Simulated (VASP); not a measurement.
A run of VASP 6.6.1:

Contents of INCAR:

```
SYSTEM = NdAgSn
PREC = Accurate
ENCUT = 520
EDIFF = 1E-7
ISMEAR = -1
SIGMA = 0.05
LREAL = .FALSE.
LASPH = .TRUE.
NELM = 120
ALGO = Normal
ISIF = 2
LWAVE = .FALSE.
LCHARG = .TRUE.
ISPIN = 2
MAGMOM = 3 3 0 0 0 0
LORBIT = 11
LMAXMIX = 6
GGA = PE
LELF = .TRUE.
LVHAR = .TRUE.
NBANDS = 52
```

KPOINTS

```
Automatic mesh
0
G
  6 6 4
  0 0 0
```

POSCAR

```
NdAgSn
1.0
    4.8890562628      0.0000000000      0.0000000000
   -2.4445281314      4.2340469241      0.0000000000
    0.0000000000      0.0000000000      7.7821830000
Nd Sn Ag
2 2 2
Direct
    0.0000000000      0.0000000000      0.7321820000
    0.0000000000      0.0000000000      0.2678180000
    0.6666666667      0.3333333333      0.9477530000
    0.3333333333      0.6666666667      0.0522470000
    0.3333333333      0.6666666667      0.4814620000
    0.6666666667      0.3333333333      0.5185380000
```

Potentials or basis: VASP PAW PBE potentials, release 64 (Nd, Sn_d, Ag).

The run is started by

```bash
$ cat potpaw_PBE.64/Nd/POTCAR potpaw_PBE.64/Sn_d/POTCAR potpaw_PBE.64/Ag/POTCAR > POTCAR
$ mpirun -np 1 vasp_std > vasp.out
```

Hardware: 1 thread of AMD EPYC 9R45 (Zen 5), on a shared host.

Q: Estimate the wall time of this run.

A: Wall time 15 min on 1 thread of AMD EPYC 9R45 (Zen 5), on a shared host, peak memory 0.49 GiB. Counts: scf iterations 31, k points 24.
